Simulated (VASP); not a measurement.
# Al15InN16 (a cell with a defect) in VASP: a series of runs

The runs below take Al15InN16 (a cell with a defect) through single point, with PBE.

Program: VASP 6.6.1. These are calculated values, not measurements. Logs are shortened: lines on timing, memory, paths and dates and some standing lists are left out, and cuts for length are marked.

## 1. The cell of the first run

The cell holds a defect, 32 atoms: a = 6.260 Å, b = 6.260 Å, c = 10.035 Å, α = 90.00°, β = 90.00°, γ = 120.00°.

## 2. Single point, PBE

Input file INCAR:

```
SYSTEM = Al15InN16
PREC = Accurate
ENCUT = 520
EDIFF = 1E-7
ISMEAR = 0
SIGMA = 0.01
LREAL = Auto
LASPH = .TRUE.
NELM = 60
ALGO = Normal
ISIF = 2
LWAVE = .FALSE.
LCHARG = .FALSE.
GGA = PE
NBANDS = 91
```

Input file KPOINTS:

```
Automatic mesh
0
Gamma
  1 1 1
  0.25 0.25 0.25
```

Input file POSCAR:

```
Al15InN16
1.0
    6.2595139092      0.0000000618      0.0000000000
   -3.1297570081      5.4208980298      0.0000000000
    0.0000000000      0.0000000000     10.0348065900
Al In N
15 1 16
Direct
    0.3354682551      0.1670842980      0.2449691536
    0.3360462520      0.1670566779      0.7535767733
    0.1664356643      0.3356490101      0.9984358002
    0.3367484776      0.6726888119      0.2442597052
    0.1698631412      0.8385090747      0.4982093627
    0.3359514311      0.6725745403      0.7542697389
    0.1649792126      0.8349978094      0.9994781251
    0.8294914916      0.1654974872      0.2443200508
    0.6644073761      0.3331960551      0.4982791281
    0.8303010737      0.1668676283      0.7542155912
    0.6672192928      0.3372969888      0.9993890221
    0.8343168788      0.6682028372      0.2489522405
    0.6673693792      0.8353164382      0.4990743092
    0.8345224998      0.6686191722      0.7481877505
    0.6676784584      0.8346738087      0.9990345757
    0.1629847870      0.3394919796      0.4993224237
    0.3434798743      0.1594878925      0.4319290807
    0.1679812499      0.3340564639      0.1889805952
    0.3332418308      0.1689465205      0.9416210669
    0.1683696029      0.3345059458      0.7096853292
    0.3503412834      0.7009804009      0.4311575875
    0.1658828286      0.8328198619      0.1868571109
    0.3334012423      0.6726218800      0.9421894109
    0.1697880132      0.8348385571      0.6887156778
    0.8014977597      0.1523431386      0.4312020026
    0.6696137351      0.3365602183      0.1867951772
    0.8294980225      0.1687936741      0.9421008846
    0.6681854720      0.3332286439      0.6887436693
    0.8335572667      0.6694318687      0.4395110052
    0.6701145858      0.8321011685      0.1863589814
    0.8324415367      0.6698825472      0.9371182583
    0.6680946872      0.8345334547      0.6897820991
```

Potentials or basis: VASP PAW PBE potentials, release 64 (Al, In_d, N).

Run with:

```
> cat potpaw_PBE.64/Al/POTCAR potpaw_PBE.64/In_d/POTCAR potpaw_PBE.64/N/POTCAR > POTCAR
> mpirun -np 1 vasp_std > vasp.out
```

OUTCAR:

```text
SYSTEM = Al15InN16
   PREC = Accurate
   ENCUT = 520
   EDIFF = 1E-7
   ISMEAR = 0
   LREAL = Auto
   LASPH = .TRUE.
   NELM = 60
   ISIF = 2
   GGA = PE

 ion  position               nearest neighbor table
   1  0.335  0.167  0.245-  17 1.88  18 1.90  26 1.90  22 1.90  11 3.05   7 3.05   3 3.08   8 3.10
                             4 3.10   5 3.10   9 3.11  12 3.13  12 3.13   4 3.16   8 3.16  16 3.16
   2  0.336  0.167  0.754-  20 1.87  19 1.89  28 1.91  24 1.91  11 3.05   7 3.05   3 3.07  10 3.09
                             6 3.09   9 3.12   5 3.12  14 3.13  14 3.13   6 3.16  16 3.17  10 3.17
   3  0.166  0.336  0.998-  19 1.90  23 1.91  27 1.91  18 1.91  10 3.05   6 3.06   2 3.07   4 3.07
                             8 3.07   1 3.08  15 3.13   7 3.13  11 3.13  11 3.13   7 3.13  15 3.13
   4  0.337  0.673  0.244-  21 1.88  22 1.88  30 1.90  18 1.92  15 3.05   7 3.05   3 3.07   8 3.08
                             1 3.10   5 3.12  13 3.12  12 3.13  12 3.13  16 3.13   1 3.16   8 3.17
   5  0.170  0.839  0.498-  21 1.86  17 1.86  24 1.91  29 1.92  12 3.09   9 3.10  14 3.10  16 3.10
                             1 3.10   2 3.12   4 3.12  13 3.12  13 3.14   6 3.14  16 3.16   9 3.16
   6  0.336  0.673  0.754-  23 1.89  20 1.89  24 1.90  32 1.91  15 3.04   7 3.05   3 3.06  10 3.09
                             2 3.09  14 3.13  13 3.13  16 3.13  14 3.13   5 3.14   2 3.16  10 3.17
   7  0.165  0.835  0.999-  22 1.88  23 1.88  19 1.90  31 1.91   1 3.05   4 3.05   6 3.05   2 3.05
                            12 3.08  14 3.09  15 3.11  11 3.12   3 3.13   3 3.13  11 3.14  15 3.15
   8  0.829  0.165  0.244-  25 1.88  26 1.88  30 1.90  18 1.92  15 3.05  11 3.05   3 3.07   4 3.08
                             1 3.10  13 3.12   9 3.12  12 3.13  12 3.13  16 3.13   1 3.16   4 3.17
   9  0.664  0.333  0.498-  25 1.86  17 1.86  28 1.91  29 1.92  12 3.09   5 3.10  14 3.10  16 3.10
[... 17 lines left out ...]
  19  0.333  0.169  0.942-   2 1.89   3 1.90  11 1.90   7 1.90
  20  0.168  0.335  0.710-   2 1.87  10 1.89   6 1.89  16 2.11
  21  0.350  0.701  0.431-  13 1.85   5 1.86   4 1.88  16 2.08
  22  0.166  0.833  0.187-   7 1.88   4 1.88  12 1.90   1 1.90
[... 8 lines left out ...]
  31  0.832  0.670  0.937-  15 1.89  14 1.90  11 1.91   7 1.91
  32  0.668  0.835  0.690-  14 1.89   6 1.91  13 1.91  10 1.91

  LATTYP: Found a hexagonal cell.
 ALAT       =     6.2595139092
 C/A-ratio  =     1.6031287310

  Lattice vectors:

 A1 = (   6.2595139092,   0.0000000618,   0.0000000000)
 A2 = (  -3.1297570081,   5.4208980298,   0.0000000000)
 A3 = (   0.0000000000,   0.0000000000,  10.0348065900)

Analysis of symmetry for initial positions (statically):
=====================================================================
 Subroutine PRICEL returns:
 Original cell was already a primitive cell.

 Routine SETGRP: Setting up the symmetry group for a
 hexagonal supercell.

 Subroutine GETGRP returns: Found  1 space group operations
 (whereof  1 operations were pure point group operations)
 out of a pool of 24 trial point group operations.

The static configuration has the point symmetry C_1 .

Analysis of symmetry for dynamics (positions and initial velocities):
[... 169 lines left out ...]
   IALGO  =     38    algorithm
   IMIX   =      4    mixing-type and parameters
     AMIX     =   0.40;   BMIX     =  1.00
     AMIX_MAG =   1.60;   BMIX_MAG =  1.00
  volume/ion in A,a.u.               =      10.64        71.81
  Fermi-wavevector in a.u.,A,eV,Ry     =   1.211512  2.289425 19.970092  1.467760
  Thomas-Fermi vector in A             =   2.347025
   LORBIT       =      0    0 simple, 1 ext, 2 COOP (PROOUT), +10 PAW based schemes
   GGA     = PE    functional components
   LHFCALC =     F    Hartree Fock is set to
   AEXX    =    0.0000 exact exchange contribution
   IVDW    =     0    specifies the selected vdW correction
   LEPSILON=     F    determine dielectric tensor
   LRPA    =     F    only Hartree local field effects (RPA)
 non-spin polarized calculation
 Gauss-broadening in eV      SIGMA  =   0.01
  energy-cutoff  :      520.00
  volume of cell :      340.50
 maximum number of plane-waves:      9148
 NGX is ok and might be reduce to    48
   NGX = 23   NGY = 23   NGZ = 37

 number of electron     138.0000005 magnetization

 Free energy of the ion-electron system (eV)
  ---------------------------------------------------
  ext. energy  EPLUGINS =         0.00000000
  ---------------------------------------------------
  free energy    TOTEN  =      -236.20446464 eV

  energy without entropy =     -236.20446464  energy(sigma->0) =     -236.20446464

 E-fermi :   6.0404     XC(G=0): -10.9674

 val. band max:        5.9814699521   @ k =   0.5000   0.2500   0.2500
 cond. band min:      11.4282553651   @ k =   0.2500   0.5000   0.2500
 fundamental gap:      5.4467854130
 Fermi energy:         6.0403798733

 k-point     1 :       0.2500    0.2500    0.2500
  band No.  band energies     occupation
      1      -8.3912      2.00000
      2      -8.1008      2.00000
      3      -7.8529      2.00000
      4      -7.7442      2.00000
      5      -7.6412      2.00000
      6      -7.5222      2.00000
[... 493 lines left out ...]
     80      13.2001      0.00000
     81      13.3306      0.00000
 [bands above 81 left out]

------------------------ aborting loop because EDIFF is reached ----------------------------------------

  FORCE on cell =-STRESS in cart. coord.  units (eV):
  Direction    XX          YY          ZZ          XY          YZ          ZX
  --------------------------------------------------------------------------------------
  -------------------------------------------------------------------------------------
  Total        8.0331038      6.2383953     17.1564579     -1.5182258     -0.1235880      0.2005016
  in kB       37.7983729     29.3536843     80.7267292     -7.1437477     -0.5815216      0.9434253
  external PRESSURE =      49.2929288 kB  Pullay stress =       0.0000000 kB

 VOLUME and BASIS-vectors are now :
 -----------------------------------------------------------------------------
  energy-cutoff  :      520.00
  volume of cell :      340.50
      direct lattice vectors                 reciprocal lattice vectors
     6.259513909  0.000000062  0.000000000     0.159756813  0.092235641  0.000000000
    -3.129757008  5.420898030  0.000000000    -0.000000002  0.184471279  0.000000000
     0.000000000  0.000000000 10.034806590     0.000000000  0.000000000  0.099653141

 POSITION                                       TOTAL-FORCE (eV/Angst)
 -----------------------------------------------------------------------------------
      1.57693      0.90575      2.45822         0.110444     -0.068094     -0.002712
      1.58064      0.90560      7.56200         0.115989     -0.077145     -0.001184
     -0.00869      1.81952     10.01911        -0.099462      0.061823     -0.007419
      0.00253      3.64658      2.45110         0.101774     -0.067025      0.021692
     -1.56107      4.54547      4.99943        -0.097576      0.087214     -0.031394
     -0.00210      3.64596      7.56895         0.100845     -0.073804      0.003057
[... 24 lines left out ...]
      3.11411      3.63137      9.40380         0.172653     -0.095428     -0.001891
      1.57006      4.52392      6.92183        -0.149191      0.098114     -0.072523
 -----------------------------------------------------------------------------------
    total drift:                               -0.004685      0.005904      0.017704

  FREE ENERGIE OF THE ION-ELECTRON SYSTEM (eV)
  ---------------------------------------------------
  free  energy   TOTEN  =      -236.2044646351 eV

  energy  without entropy=     -236.2044646351  energy(sigma->0) =     -236.20446464
```

Run time: 4.1 min. Hardware: 1 thread of Intel Xeon 6975P-C (Granite Rapids), shared host; peak memory 0.48 GiB.

Results:

* Free energy: -236.2045 eV
* Pressure: 4.9 GPa
* Largest force: 0.328 eV/Å
* Band gap on the k mesh: 5.45 eV

Forces on the atoms (eV/Å):
```
Al   0.110 -0.068 -0.003
Al   0.116 -0.077 -0.001
Al  -0.099  0.062 -0.007
Al   0.102 -0.067  0.022
Al  -0.098  0.087 -0.031
Al   0.101 -0.074  0.003
Al  -0.110  0.074 -0.002
Al   0.106 -0.051  0.016
Al  -0.127  0.036 -0.036
Al   0.106 -0.060  0.004
Al  -0.117  0.062  0.007
Al   0.107 -0.066  0.003
Al  -0.088  0.048  0.040
Al   0.110 -0.073  0.007
Al  -0.102  0.053  0.018
In   0.046 -0.024  0.003
N    0.280 -0.166  0.036
N   -0.181  0.115  0.005
N    0.184 -0.101  0.033
N   -0.195  0.110  0.000
N   -0.087 -0.199 -0.025
N   -0.181  0.117  0.007
N    0.180 -0.103 -0.026
N   -0.161  0.091  0.027
N    0.134  0.172 -0.025
N   -0.191  0.101  0.009
N    0.187 -0.096 -0.021
N   -0.159  0.096  0.027
N    0.163 -0.099  0.002
N   -0.160  0.098 -0.016
N    0.173 -0.095 -0.002
N   -0.149  0.098 -0.073
```

Stress tensor (GPa, compression positive):
```
 3.78 -0.71  0.09
-0.71  2.94 -0.06
 0.09 -0.06  8.07
```

Levels at points of the mesh, in eV from the valence-band top:
| k point | band 66 | band 67 | band 68 | band 69 | band 70 | band 71 | band 72 | band 73 |
| --- | --- | --- | --- | --- | --- | --- | --- | --- |
| (0.25, 0.25, 0.25) | -0.48 | -0.29 | -0.13 | 0.00 | 5.53 | 5.69 | 6.16 | 6.28 |

Caveat: the k points lie up to 1.16 Å⁻¹ apart; spin-orbit coupling is left out, which moves the levels of the heavy elements.

[end of part 1 of 2]
